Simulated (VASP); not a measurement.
# Ca2GeN2 (Immm) in VASP: a series of runs, part 2 of 2

VASP 6.6.1.

### 4 Single point, PBE

This run uses another cell than the first one, of 15.19 Å³/atom.

File INCAR:

```
PREC = Accurate
ENCUT = 600
EDIFF = 1E-6
ISMEAR = 0
SIGMA = 0.15
LREAL = False
LASPH = True
NELM = 120
ALGO = Normal
ISIF = 2
LWAVE = False
LCHARG = False
GGA = PE
NBANDS = 30
GGA_COMPAT = False
```

File KPOINTS:

```
Automatic mesh
0
Gamma
  4 4 4
```

File POSCAR:

```
Ca2GeN2
1.0
   -1.6104799838      2.4272961488      4.8562265844
    1.6104799838     -2.4272961488      4.8562265844
    1.6104799838      2.4272961488     -4.8562265844
Ca Ge N
2 1 2
Direct
    0.6684913939      0.6684913939      0.0000000000
    0.3315086061      0.3315086061      0.0000000000
    0.0000000000      0.0000000000      0.0000000000
    0.8551652514      0.3551652514      0.5000000000
    0.1448347486      0.6448347486      0.5000000000
```

Potentials or basis: VASP PAW PBE potentials, release 64 (Ca_sv, Ge_d, N).

Launch:

```sh
cat potpaw_PBE.64/Ca_sv/POTCAR potpaw_PBE.64/Ge_d/POTCAR potpaw_PBE.64/N/POTCAR > POTCAR
mpirun -np 1 vasp_std > vasp.out
```

OUTCAR:

```text
PREC = Accurate
   ENCUT = 600
   EDIFF = 1E-6
   ISMEAR = 0
   LREAL = False
   LASPH = True
   NELM = 120
   ISIF = 2
   GGA = PE

 ion  position               nearest neighbor table
   1  0.668  0.668  0.000-   4 2.43   4 2.43   5 2.44   5 2.44
   2  0.332  0.332  0.000-   5 2.43   5 2.43   4 2.44   4 2.44
   3  0.000  0.000  0.000-   5 2.14   4 2.14   5 2.14   4 2.14
   4  0.855  0.355  0.500-   3 2.14   3 2.14   1 2.43   1 2.43   2 2.44   2 2.44
   5  0.145  0.645  0.500-   3 2.14   3 2.14   2 2.43   2 2.43   1 2.44   1 2.44

  LATTYP: Found a body centered orthorhombic cell.
 ALAT       =     3.2209599676
 B/A-ratio  =     1.5071880267
 C/A-ratio  =     3.0153908358

  Lattice vectors:

 A1 = (  -1.6104799838,   2.4272961488,   4.8562265844)
 A2 = (   1.6104799838,  -2.4272961488,   4.8562265844)
 A3 = (   1.6104799838,   2.4272961488,  -4.8562265844)

Analysis of symmetry for initial positions (statically):
=====================================================================
 Subroutine PRICEL returns:
 Original cell was already a primitive cell.

 Routine SETGRP: Setting up the symmetry group for a
 body centered orthorhombic supercell.

 Subroutine GETGRP returns: Found  8 space group operations
 (whereof  8 operations were pure point group operations)
 out of a pool of  8 trial point group operations.

The static configuration has the point symmetry D_2h.

Analysis of symmetry for dynamics (positions and initial velocities):
=====================================================================
 Subroutine PRICEL returns:
 Original cell was already a primitive cell.

 Routine SETGRP: Setting up the symmetry group for a
 body centered orthorhombic supercell.

 Subroutine GETGRP returns: Found  8 space group operations
 (whereof  8 operations were pure point group operations)
 out of a pool of  8 trial point group operations.

The dynamic configuration has the point symmetry D_2h.

 Subroutine INISYM returns: Found  8 space group operations
 (whereof  8 operations are pure point group operations),
 and found     1 'primitive' translations

----------------------------------------------------------------------------------------

                                     Primitive cell

  volume of cell :      75.9341

  direct lattice vectors                    reciprocal lattice vectors
    -1.610479984  2.427296149  4.856226584     0.000000000  0.205990522  0.102960599
     1.610479984 -2.427296149  4.856226584     0.310466448  0.000000000  0.102960599
     1.610479984  2.427296149 -4.856226584     0.310466448  0.205990522  0.000000000

  length of vectors
     5.662892283  5.662892283  5.662892283     0.230288906  0.327093718  0.372587587

  position of ions in fractional coordinates (direct lattice)
     0.668491394  0.668491394  0.000000000
     0.331508606  0.331508606  0.000000000
     0.000000000  0.000000000  0.000000000
     0.855165251  0.355165251  0.500000000
     0.144834749  0.644834749  0.500000000

  ion indices of the primitive-cell ions
   primitive index   ion index
[... 26 lines left out ...]

 Subroutine IBZKPT returns following result:
 ===========================================

 Found     18 irreducible k-points:

 Following reciprocal coordinates:
            Coordinates               Weight
  0.000000  0.000000  0.000000      1.000000
  0.250000  0.000000  0.000000      4.000000
  0.500000  0.000000  0.000000      2.000000
  0.000000  0.250000  0.000000      4.000000
  0.250000  0.250000  0.000000      8.000000
  0.500000  0.250000 -0.000000      8.000000
[... 10 lines left out ...]
 -0.250000 -0.250000  0.250000      2.000000
  0.500000  0.500000  0.500000      1.000000
   k-points           NKPTS =     18   k-points in BZ     NKDIM =     18   number of bands    NBANDS=     30
   number of dos      NEDOS =    301   number of ions     NIONS =      5
   total plane-waves  NPLWV = 110592
   dimension x,y,z NGX =    48 NGY =   48 NGZ =   48
   dimension x,y,z NGXF=    96 NGYF=   96 NGZF=   96
   ions per type =               2   1   2
   NGX,Y,Z   is equivalent  to a cutoff of  14.09, 14.09, 14.09 a.u.
   NGXF,Y,Z  is equivalent  to a cutoff of  28.18, 28.18, 28.18 a.u.
 SYSTEM =  unknown system
   PREC   = accura    normal or accurate (medium, high low for compatibility)
   ISTART =      0    job   : 0-new  1-cont  2-samecut
   ICHARG =      2    charge: 1-file 2-atom 10-const
   ISPIN  =      1    spin polarized calculation?
   LNONCOLLINEAR =      F non collinear calculations
   LSORBIT =      F    spin-orbit coupling
   LASPH  =      T    aspherical Exc in radial PAW
   ENCUT  =  600.0 eV  44.10 Ry    6.64 a.u.  11.31 11.31 11.31*2*pi/ulx,y,z
   NELM   =    120;   NELMIN=  2; NELMDL= -5     # of ELM steps
   EDIFF  = 0.1E-05   stopping-criterion for ELM
   LREAL  =      F    real-space projection
   EDIFFG = 0.1E-04   stopping-criterion for IOM
   NSW    =      0    number of steps for IOM
   IBRION =     -1    ionic relax: 0-MD 1-quasi-New 2-CG
   NFREE  =      0    steps in history (QN), initial steepest desc. (CG)
   ISIF   =      2    stress and relaxation
   ISYM   =      2    0-nonsym 1-usesym 2-fastsym
   POTIM  = 0.5000    time-step for ionic-motion
   TEBEG  =    0.0;   TEEND  =   0.0 temperature during run
   PSTRESS=    0.0 pullay stress
   NELECT =      44.0000    total number of electrons
   NUPDOWN=      -1.0000    fix difference up-down
   EMIN   =  10.00;   EMAX   =-10.00  energy-range for DOS
   EFERMI =   0.00;   METHOD = LEGACY
   ISMEAR =     0;   SIGMA  =   0.15  broadening in eV -4-tet -1-fermi 0-gaus
   EFERMI_NEDOS =   21; number of points for ismear=-14 and -15
   IALGO  =     38    algorithm
   IMIX   =      4    mixing-type and parameters
     AMIX     =   0.40;   BMIX     =  1.00
     AMIX_MAG =   1.60;   BMIX_MAG =  1.00
  volume/ion in A,a.u.               =      15.19       102.49
  Fermi-wavevector in a.u.,A,eV,Ry     =   1.364835  2.579164 25.344574  1.862774
  Thomas-Fermi vector in A             =   2.491116
   LORBIT       =      0    0 simple, 1 ext, 2 COOP (PROOUT), +10 PAW based schemes
   GGA     = PE    functional components
   LHFCALC =     F    Hartree Fock is set to
   AEXX    =    0.0000 exact exchange contribution
   IVDW    =     0    specifies the selected vdW correction
   LEPSILON=     F    determine dielectric tensor
   LRPA    =     F    only Hartree local field effects (RPA)
 non-spin polarized calculation
 Gauss-broadening in eV      SIGMA  =   0.15
  energy-cutoff  :      600.00
  volume of cell :       75.93
 maximum number of plane-waves:      2557
 NGX is ok and might be reduce to    48
   NGX = 23   NGY = 23   NGZ = 23

 number of electron      43.9999998 magnetization

 Free energy of the ion-electron system (eV)
  ---------------------------------------------------
  ext. energy  EPLUGINS =         0.00000000
  ---------------------------------------------------
  free energy    TOTEN  =       -26.85912636 eV

  energy without entropy =      -26.84954483  energy(sigma->0) =      -26.85433559

 E-fermi :   5.5320     XC(G=0): -10.6906

 val. band max:        5.4397309062   @ k =  -0.2500   0.2500   0.2500
 cond. band min:       5.5774403350   @ k =   0.2500  -0.2500   0.2500
 fundamental gap:      0.1377094288
 Fermi energy:         5.5319769164

 k-point     1 :       0.0000    0.0000    0.0000
  band No.  band energies     occupation
      1     -34.7820      2.00000
      2     -34.6740      2.00000
      3     -19.4294      2.00000
      4     -19.4062      2.00000
      5     -19.3998      2.00000
      6     -19.3910      2.00000
[... 583 lines left out ...]
     29      10.0915      0.00000
     30      10.2146      0.00000

------------------------ aborting loop because EDIFF is reached ----------------------------------------

  FORCE on cell =-STRESS in cart. coord.  units (eV):
  Direction    XX          YY          ZZ          XY          YZ          ZX
  --------------------------------------------------------------------------------------
  -------------------------------------------------------------------------------------
  Total        0.0133029      0.4800467     -0.0014889      0.0000000      0.0000000      0.0000000
  in kB        0.2806849     10.1287776     -0.0314143      0.0000000      0.0000000      0.0000000
  external PRESSURE =       3.4593494 kB  Pullay stress =       0.0000000 kB

 VOLUME and BASIS-vectors are now :
 -----------------------------------------------------------------------------
  energy-cutoff  :      600.00
  volume of cell :       75.93
      direct lattice vectors                 reciprocal lattice vectors
    -1.610479984  2.427296149  4.856226584     0.000000000  0.205990522  0.102960599
     1.610479984 -2.427296149  4.856226584     0.310466448  0.000000000  0.102960599
     1.610479984  2.427296149 -4.856226584     0.310466448  0.205990522  0.000000000

 POSITION                                       TOTAL-FORCE (eV/Angst)
 -----------------------------------------------------------------------------------
      0.00000      0.00000      6.49269         0.000000     -0.000000     -0.017175
      0.00000      0.00000      3.21976        -0.000000      0.000000      0.017175
      0.00000      0.00000      0.00000        -0.000000     -0.000000      0.000000
     -0.00000      2.42730      3.44953        -0.000000      0.000000      0.008210
      1.61048      0.00000      1.40670         0.000000     -0.000000     -0.008210
 -----------------------------------------------------------------------------------
    total drift:                               -0.000000     -0.000000      0.000000

  FREE ENERGIE OF THE ION-ELECTRON SYSTEM (eV)
  ---------------------------------------------------
  free  energy   TOTEN  =       -26.8591263560 eV

  energy  without entropy=      -26.8495448271  energy(sigma->0) =      -26.85433559
```

OSZICAR:

```text
N       E                     dE             d eps       ncg     rms          rms(c)
DAV:   1     0.492510987879E+03    0.49251E+03   -0.23670E+04  1310   0.287E+03
DAV:   2     0.446863875966E+02   -0.44782E+03   -0.43010E+03  1104   0.768E+02
DAV:   3    -0.270365057109E+02   -0.71723E+02   -0.70490E+02  1582   0.180E+02
DAV:   4    -0.309351222953E+02   -0.38986E+01   -0.38781E+01  1528   0.471E+01
DAV:   5    -0.312124803396E+02   -0.27736E+00   -0.27701E+00  1844   0.948E+00    0.125E+01
DAV:   6    -0.272302246176E+02    0.39823E+01   -0.34651E+01  1504   0.333E+01    0.600E+00
DAV:   7    -0.268915723676E+02    0.33865E+00   -0.27926E+00  1400   0.871E+00    0.296E+00
DAV:   8    -0.268665432792E+02    0.25029E-01   -0.38203E-01  1458   0.396E+00    0.859E-01
DAV:   9    -0.268582001987E+02    0.83431E-02   -0.82297E-02  1752   0.146E+00    0.257E-01
DAV:  10    -0.268588783467E+02   -0.67815E-03   -0.80491E-03  1442   0.491E-01    0.883E-02
DAV:  11    -0.268590944322E+02   -0.21609E-03   -0.64229E-04  1522   0.188E-01    0.390E-02
DAV:  12    -0.268591243178E+02   -0.29886E-04   -0.82624E-05  1354   0.508E-02    0.822E-03
DAV:  13    -0.268591264481E+02   -0.21302E-05   -0.10175E-05  1672   0.269E-02    0.408E-03
DAV:  14    -0.268591263560E+02    0.92084E-07   -0.70574E-07   844   0.742E-03
   1 F= -.26859126E+02 E0= -.26854336E+02  d E =-.958153E-02
```

Wall time 83 s (1 thread of Intel Xeon (Emerald Rapids), shared host); peak memory 0.35 GiB.

What came out:

| Item | Value |
| --- | --- |
| Free energy | -26.8591 eV |
| Pressure | 0.3 GPa |
| Largest force | 0.017 eV/Å |
| Band gap on the k mesh | zero (bands 22 and 23 overlap by 0.30 eV) |

Forces in eV/Å, atoms in the order of the input:
```
Ca   0.000  0.000 -0.017
Ca   0.000  0.000  0.017
Ge   0.000  0.000  0.000
N    0.000  0.000  0.008
N    0.000  0.000 -0.008
```

Caveat: the k points lie up to 0.51 Å⁻¹ apart.

### 5 The runs side by side

```csv
cell,gap on the mesh (eV),pressure (GPa),largest force (eV/Å)
"a = 5.070 Å, angles 142.7, 109.8, 82.2°, 5 atoms, atomic positions A",none,0.3,0.01
"a = 5.655 Å, angles 146.9, 129.2, 62.0°, 5 atoms, atomic positions B",none,0.5,0.01
"a = 5.663 Å, angles 147.0, 129.2, 61.9°, 5 atoms, atomic positions C",none,0.3,0.02
```

Alike in all rows: task single point; level PBE; potentials or basis VASP PAW PBE potentials, release 64 (Ca_sv, Ge_d, N); no spin polarisation; k mesh 4 × 4 × 4; cutoff (eV) 600; smearing gaussian 0.15 eV.

Caveats: all runs use coarse meshes.

Absolute energies hang on the potentials; compare differences alone.

The gap in the log of VASP goes by the Fermi energy; the results here count the filled bands.